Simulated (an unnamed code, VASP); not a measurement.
# Cross-check of ZnTePbO between VASP and the unnamed code, part 2 of 2

Aim: how closely do two programs agree when they are given the same cell, functional and k mesh? The cell is invented: As first built, before any earlier steps moved the atoms (in the runner's words): it takes the ZnCdTe2 structure with some of its atoms replaced by other elements, volume scaled by an estimate. It may not be a known or stable phase. The cell is taken from a series of VASP runs on this material, whose earlier steps may have relaxed, scaled or displaced it; both programs get it as it stands.

VASP 6.6.1 and the unnamed code.

So far: Set-up; VASP: relaxation of cell and atoms, BLYP.

## Step 3: unnamed code: relaxation of cell and atoms, BLYP

Level of this step: the unnamed code beside VASP: Kohn-Sham DFT, plane waves, BLYP (unnamed code).

The unnamed code runs on its default PAW (the set named soft_2) files.

The same cell, functional (in two slightly different forms), mesh and smearing now go to the unnamed code, which takes its cutoff from its data sets.

Contents of input.yaml:

```yaml
crystal:
  lattice:
    - [2.1684166011, 1.2519359251, 6.7639421288]
    - [-2.1684166011, 1.2519359251, 6.7639421288]
    - [0.0, -2.5038718503, 6.7639421288]
  atoms:
    - { symbol: Pb, position: [0.0243179442, 0.0243179442, 0.0243179442] }
    - { symbol: Te, position: [0.8640905081, 0.8640905081, 0.8640905081] }
    - { symbol: Zn, position: [0.4802301771, 0.4802301771, 0.4802301771] }
    - { symbol: O, position: [0.3813613705, 0.3813613705, 0.3813613705] }
hamiltonian:
  xc: blyp
  pseudopotentials: { kind: paw }
kpoints:
  mp_grid: { grid: [6, 6, 6] }
scf:
  occupations: { method: fermi_dirac, width: 0.05 }
relax:
  f_tol: 0.01
  max_steps: 60
  cell: { stress_tol: 0.05 }
output:
  forces: true
  stress: true
```

Command:

```
dft run input.yaml --threads 4 --pin off --max-ram 9216MiB --backend cpu --events-out ev --progress --plain --runs-dir out
```

Numbers of over 12 decimals in the logs are rounded to 6 here.

The program printed:

```text
basis.fft_grid_basis auto: the FFT boxes are laid along the combinations [[1, 0, -1], [0, 1, -1], [0, 0, 1]] of the cell's own vectors, 4.337, 4.337 and 7.213 Å long. The dense box has 30×30×50 points. Along the cell's own vectors, as sized, it would have 50×50×50, 2.78 times as many. Of the 6 symmetry operations that the crystal satisfies within crystal.symmetry.tolerance (time reversal apart; of a slab, those that  [...]
Engine: dft, x86_64-unknown-linux-gnu
Pseudopotentials: kind: paw
Pseudopotential: Pb, paw, valence charge 14, recommended cutoff 420 eV (normal), Pb.paw
Pseudopotential: Te, paw, valence charge 16, recommended cutoff 420 eV (normal), Te.paw
Pseudopotential: Zn, paw, valence charge 12, recommended cutoff 420 eV (normal), Zn.paw
Pseudopotential: O, paw, valence charge 6, recommended cutoff 420 eV (normal), O.paw
Functional definition: BLYP
  parameter beta = 0.0042
  parameter a = 0.04918
  parameter b = 0.132
  parameter c = 0.2533
  parameter d = 0.349
  exchange = b88_x(beta = beta)
  correlation = lyp_c(a = a, b = b, c = c, d = d)
Crystal: 4 atoms, lattice volume = 110.173 Å³
Basis set: ecut = 420 eV, 2153 PW (Γ), FFT grids on a1−a3, a2−a3, a3, exchange–correlation on 60×60×100 points (8 copies of the dense FFT grid, shifted against one another)
Bands: 29, of which v1, the nominal top of the filled ones, is band 24 counted from 1 (23 counted from 0)
Symmetry: 6 space group operations
Space group: R3m (ITA 160), of the structure as read, at distance tolerance 4.8e-5 Å
k-points: 32 of 216 (time reversal used)
Non-local potential: Pb, projectors of the file, l = 0: 2, l = 1: 2, l = 2: 2, l = 3: 2
Non-local potential: Te, projectors of the file, l = 0: 2, l = 1: 2, l = 2: 2, l = 3: 2
Non-local potential: Zn, projectors of the file, l = 0: 2, l = 1: 2, l = 2: 3, l = 3: 1
Non-local potential: O, projectors of the file, l = 0: 2, l = 1: 2, l = 2: 1
PAW form: soft (Blöchl's): semilocal exchange-correlation on the pseudo side does not see the compensation charge
PAW frozen core: Pb, regenerated for the run's functional, and the local potential with it (the file was generated under x = pbe(κ = 0.804, μ = 0.219515), c = pbe(β = 0.066725))
PAW frozen core: Te, regenerated for the run's functional, and the local potential with it (the file was generated under x = pbe(κ = 0.804, μ = 0.219515), c = pbe(β = 0.066725))
PAW frozen core: Zn, regenerated for the run's functional, and the local potential with it (the file was generated under x = pbe(κ = 0.804, μ = 0.219515), c = pbe(β = 0.066725))
PAW frozen core: O, regenerated for the run's functional, and the local potential with it (the file was generated under x = pbe(κ = 0.804, μ = 0.219515), c = pbe(β = 0.066725))
PAW one-centre angular grid: Pb, 590 points (default); XC on 64 Gauss nodes
PAW one-centre angular grid: Te, 590 points (default); XC on 64 Gauss nodes
PAW one-centre angular grid: Zn, 590 points (default); XC on 64 Gauss nodes
PAW one-centre angular grid: O, 110 points (default); XC on 64 Gauss nodes
Initial density: superposition of atomic densities (neutral atoms: chi_scale 0, normalization atom), corrected by the library's trained network
Initial wavefunctions: pseudopotential atomic-orbital guess
Functional: x = b88, c = lyp
SCF iter   1: F=—  HF=-22830.478445 eV  |F-HF|=—  |Δ(HF+E_count)|=         —  Δρ=1.10e-2  dr2=1.25e-1  ethr=1.77e-3  ⟨swp⟩=6.5  Hψ=4457  notcnv=0
preconditioner: auto → Resta (q_TF=auto, 2.375 Å⁻¹)  ε∞=4.1  [insulator: Δε(μ)=1.443 eV  Ē_g=12.296 eV  σ=0.050 eV  W_gap=1.00  n_scr=28 (ndim 8)  ℏωp=21.8 eV  f_vac=0.125  D(μ)=0.00/eV (n_scr^D=0)  ε∞_Penn≈4.1]
SCF iter   2: F=—  HF=-22830.463548 eV  |F-HF|=—  |Δ(HF+E_count)|=   1.49e-2  Δρ=7.22e-3  dr2=5.48e-2  ethr=2.60e-4  ⟨swp⟩=2.8  Hψ=1977  notcnv=0  defer=11
SCF iter   3: F=—  HF=-22830.454719 eV  |F-HF|=—  |Δ(HF+E_count)|=   8.83e-3  Δρ=1.83e-3  dr2=3.48e-3  ethr=1.14e-4  ⟨swp⟩=2.0  Hψ=1321  notcnv=0  defer=11
SCF iter   4: F=—  HF=-22830.454336 eV  |F-HF|=—  |Δ(HF+E_count)|=   3.83e-4  Δρ=3.66e-4  dr2=2.24e-4  ethr=7.25e-6  ⟨swp⟩=2.8  Hψ=1756  notcnv=0  defer=11
SCF iter   5: F=—  HF=-22830.454356 eV  |F-HF|=—  |Δ(HF+E_count)|=   1.96e-5  Δρ=9.93e-5  dr2=1.84e-5  ethr=4.66e-7  ⟨swp⟩=2.0  Hψ=1685  notcnv=0  defer=11
SCF iter   6: F=—  HF=-22830.454388 eV  |F-HF|=—  |Δ(HF+E_count)|=   3.23e-5  Δρ=3.56e-5  dr2=1.68e-6  ethr=3.82e-8  ⟨swp⟩=2.0  Hψ=1310  notcnv=0  defer=11
SCF iter   7: F=—  HF=-22830.454390 eV  |F-HF|=—  |Δ(HF+E_count)|=   1.78e-6  Δρ=1.90e-5  dr2=2.43e-7  ethr=3.51e-9  ⟨swp⟩=2.0  Hψ=1333  notcnv=0  defer=11
SCF iter   8: F=—  HF=-22830.454390 eV  |F-HF|=—  |Δ(HF+E_count)|=   9.88e-8  Δρ=1.17e-5  dr2=1.09e-7  ethr=2.08e-10  ⟨swp⟩=5.0  Hψ=3551  notcnv=0
SCF iter   9: F=-22830.454390 eV  HF=-22830.454390 eV  |F-HF|=1.02e-8  |Δ(HF+E_count)|=   2.77e-8  Δρ=3.84e-6  dr2=1.77e-8  ethr=2.08e-10  ⟨swp⟩=4.9  Hψ=3084  notcnv=0
SCF 1 converged in 9 iterations: F = -22830.454390 eV  dr2 = 1.77e-8
  greatest PAW one-centre occupation: 0.999 electrons in one spin orbital (limit 2), on the Te atom at site 1 (counted from 0), in its partial waves of l = 2
relax step   1: F+E_penalty+E_count = -22830.45438972 eV  Δ(F+E_penalty+E_count) = +0.000e0 eV  max|allowed force component| = 4.653e-2 eV/Å  Δτ_max = 0.0000 Å  P = -0.129 GPa  Ω = 110.173 Å³  (9 SCF iters, dr2 threshold 1.00e-7 eV, accepted)
[...]
relax step   2: F+E_penalty+E_count = -22830.45484962 eV  Δ(F+E_penalty+E_count) = -4.599e-4 eV  max|allowed force component| = 3.457e-2 eV/Å  Δτ_max = 0.0077 Å  P = +0.021 GPa  Ω = 109.807 Å³  energy of the carried Pulay correction = +3.883e-4 eV  (6 SCF iters, dr2 threshold 1.35e-7 eV, accepted)
[...]
relax step   3: F+E_penalty+E_count = -22830.45496932 eV  Δ(F+E_penalty+E_count) = -1.197e-4 eV  max|allowed force component| = 2.590e-2 eV/Å  Δτ_max = 0.0058 Å  P = +0.027 GPa  Ω = 109.780 Å³  energy of the carried Pulay correction = +4.171e-4 eV  (6 SCF iters, dr2 threshold 7.47e-8 eV, accepted)
[...]
relax step   4: F+E_penalty+E_count = -22830.45488376 eV  Δ(F+E_penalty+E_count) = +8.557e-5 eV  max|allowed force component| = 8.102e-3 eV/Å  Δτ_max = 0.0029 Å  P = -0.007 GPa  Ω = 109.926 Å³  energy of the carried Pulay correction = +2.623e-4 eV  (6 SCF iters, dr2 threshold 4.19e-8 eV, accepted)
[...]
relax step   5: F+E_penalty+E_count = -22830.45462026 eV  Δ(F+E_penalty+E_count) = +2.635e-4 eV  max|allowed force component| = 8.071e-3 eV/Å  Δτ_max = 0.0000 Å  P = -0.011 GPa  Ω = 109.926 Å³  stress off target by 1.22e-2 GPa  SCF on the basis re-selected at this cell (its energy is not comparable with the rows above)  (7 SCF iters)
basis re-selected at this cell: Δ(F+E_penalty+E_count) = +2.635e-4 eV, ΔP = -0.003 GPa vs the last step (what re-selecting the basis moved, of the pressure what is left beyond the Pulay correction that the steps carried, after the strain that the cell walked since its last selection, with what the two solves' SCF thresholds leave and, on support functions, any second-order correction that the steps lacked; it is no m [...]
SCF converged after 7 iterations
Free energy (F): -22830.454620 eV
Harris-Foulkes:  -22830.454620 eV  (|F-HF|=1.09e-11)
Internal energy: -22830.454620 eV  (E = F + TS)
E sigma→0 (E₀):  -22830.454620 eV
Entropy (-TS):   -0.000000 eV (-0.000 meV/atom)
Fermi energy:    7.269677 eV
--- Per-component energies (eV) ---
  E_band       = -369.058497
  E_kinetic    = 771.081287
  E_local      = -5239.392649  (includes V_loc(G=0)·N_el)
  E_nonlocal   = 696.121935
  E_hartree    = 2457.239203
  E_xc         = -549.193740
  E_vxc        = -373.477618  (∫ρ·V_xc dr)
  E_paw        = -17114.407576  (= ΣΔE_a)
  E_vpaw       = -1137.871710  (= ΣTr[D̂ρ^β])
  E_aug_tail   = 0.001837  (compensation charges beyond the density's cutoff)
  E_ewald      = -3851.700076
  E_core_change = -0.204840  (= ΣΔE_core)
  E_smearing   = -0.000000  (= −TS)
  E_closure    = 0.000000  (closes the sum)
  Σ components = -22830.454620   (vs F -22830.454620, Δ=0.00e0)
--- Forces (eV/Å), atoms counted from 1 ---
  atom   1  Pb     0.00000000    -0.00000000     0.00091139
  atom   2  Te     0.00000000    -0.00000000     0.00595025
  atom   3  Zn    -0.00000000     0.00000000    -0.00807741
  atom   4  O     -0.00000000    -0.00000000     0.00119198
  max |Σ_I F_I| component: 2.38e-5 eV/Å
--- Stress (GPa, compression-positive) ---
       -0.012232       0.000000       0.000000
        0.000000      -0.012232      -0.000000
        0.000000      -0.000000      -0.007910
  P = ⅓ Tr σ = -0.0108 GPa (-0.108 kbar)
--- Relaxed structure (4 steps of the walk, 4 accepted, 1 SCFs on fresh bases) ---
  F+E_penalty+E_count = -22830.45462026 eV   max|allowed force component| = 8.071e-3 eV/Å   (the final SCF, on the basis selected at the relaxed cell)
  cell:  # Å, volume = 109.9261 Å³
    - [2.167837, 1.251601, 6.752377]
    - [-2.167837, 1.251601, 6.752377]
    - [0, -2.503203, 6.752377]
  atoms:
    - { symbol: Pb, position: [0.024451, 0.024451, 0.024451] }
    - { symbol: Te, position: [0.864045, 0.864045, 0.864045] }
    - { symbol: Zn, position: [0.480118, 0.480118, 0.480118] }
    - { symbol: O, position: [0.381386, 0.381386, 0.381386] }
```

Run time: 9.2 s. Hardware: 4 threads of Intel Xeon Platinum 8375C at 2.90GHz (Ice Lake), shared host; peak memory 0.53 GiB.

## Step 4: Comparison

Known differences besides the potentials themselves: both relaxations stop at a tolerance, which leaves soft axes loose, and VASP keeps its plane-wave basis; the data sets hold 48 valence electrons in the unnamed code (default PAW (the set named soft_2) files) and 38 in VASP; the cutoff is 420 eV in the unnamed code and 520 eV in VASP; the unnamed code makes its cores anew for this functional, VASP keeps those of its PBE data sets; VASP leaves aspherical gradient terms in its spheres out (LASPH is not set), the unnamed code keeps them; VASP's log shows a relativistic correction to its local exchange, the unnamed code's none; the unnamed code adds a Pulay correction to the stress that steers its cell, VASP none. Total energies have different zeros and are not compared.

Compared:

```
                                         quantity  unnamed   VASP  difference
                                      volume (Å³)  109.93  110.27     -0.31 %
edge a after relaxation, in the typed setting (Å)   7.201   7.216     -0.20 %
```

The walks stopped with -0.01 GPa left in the unnamed code and -0.01 GPa in VASP; each walk ends within a tolerance, so the volume difference is uncertain by about these residues over the bulk modulus, most in soft cells.

## Step 5: Summary of results

- difference in volume (relaxation of cell and atoms, BLYP): -0.31 %

In words: The difference in volume is -0.31 % (relaxation of cell and atoms, BLYP), within the 1.2 % picked in this series as the mark of a large difference, as far as the stopping tolerances let one tell. Such differences can come from data sets, numerical settings and the points named under the comparisons, not from the functional's error against experiment.

[Lines on the potential files, build, host, timing and source positions are cut from VASP's logs without a mark.]

[Logs are printed without paths, hosts, clocks, repeated set-up lines and the standing remarks that a program may print on its own settings, such as how far it seeks lower states.]

[Hosts, paths, dates, database ids (printed as entryN), source tags and the programs' standing remarks are cut or masked in the printed files.]
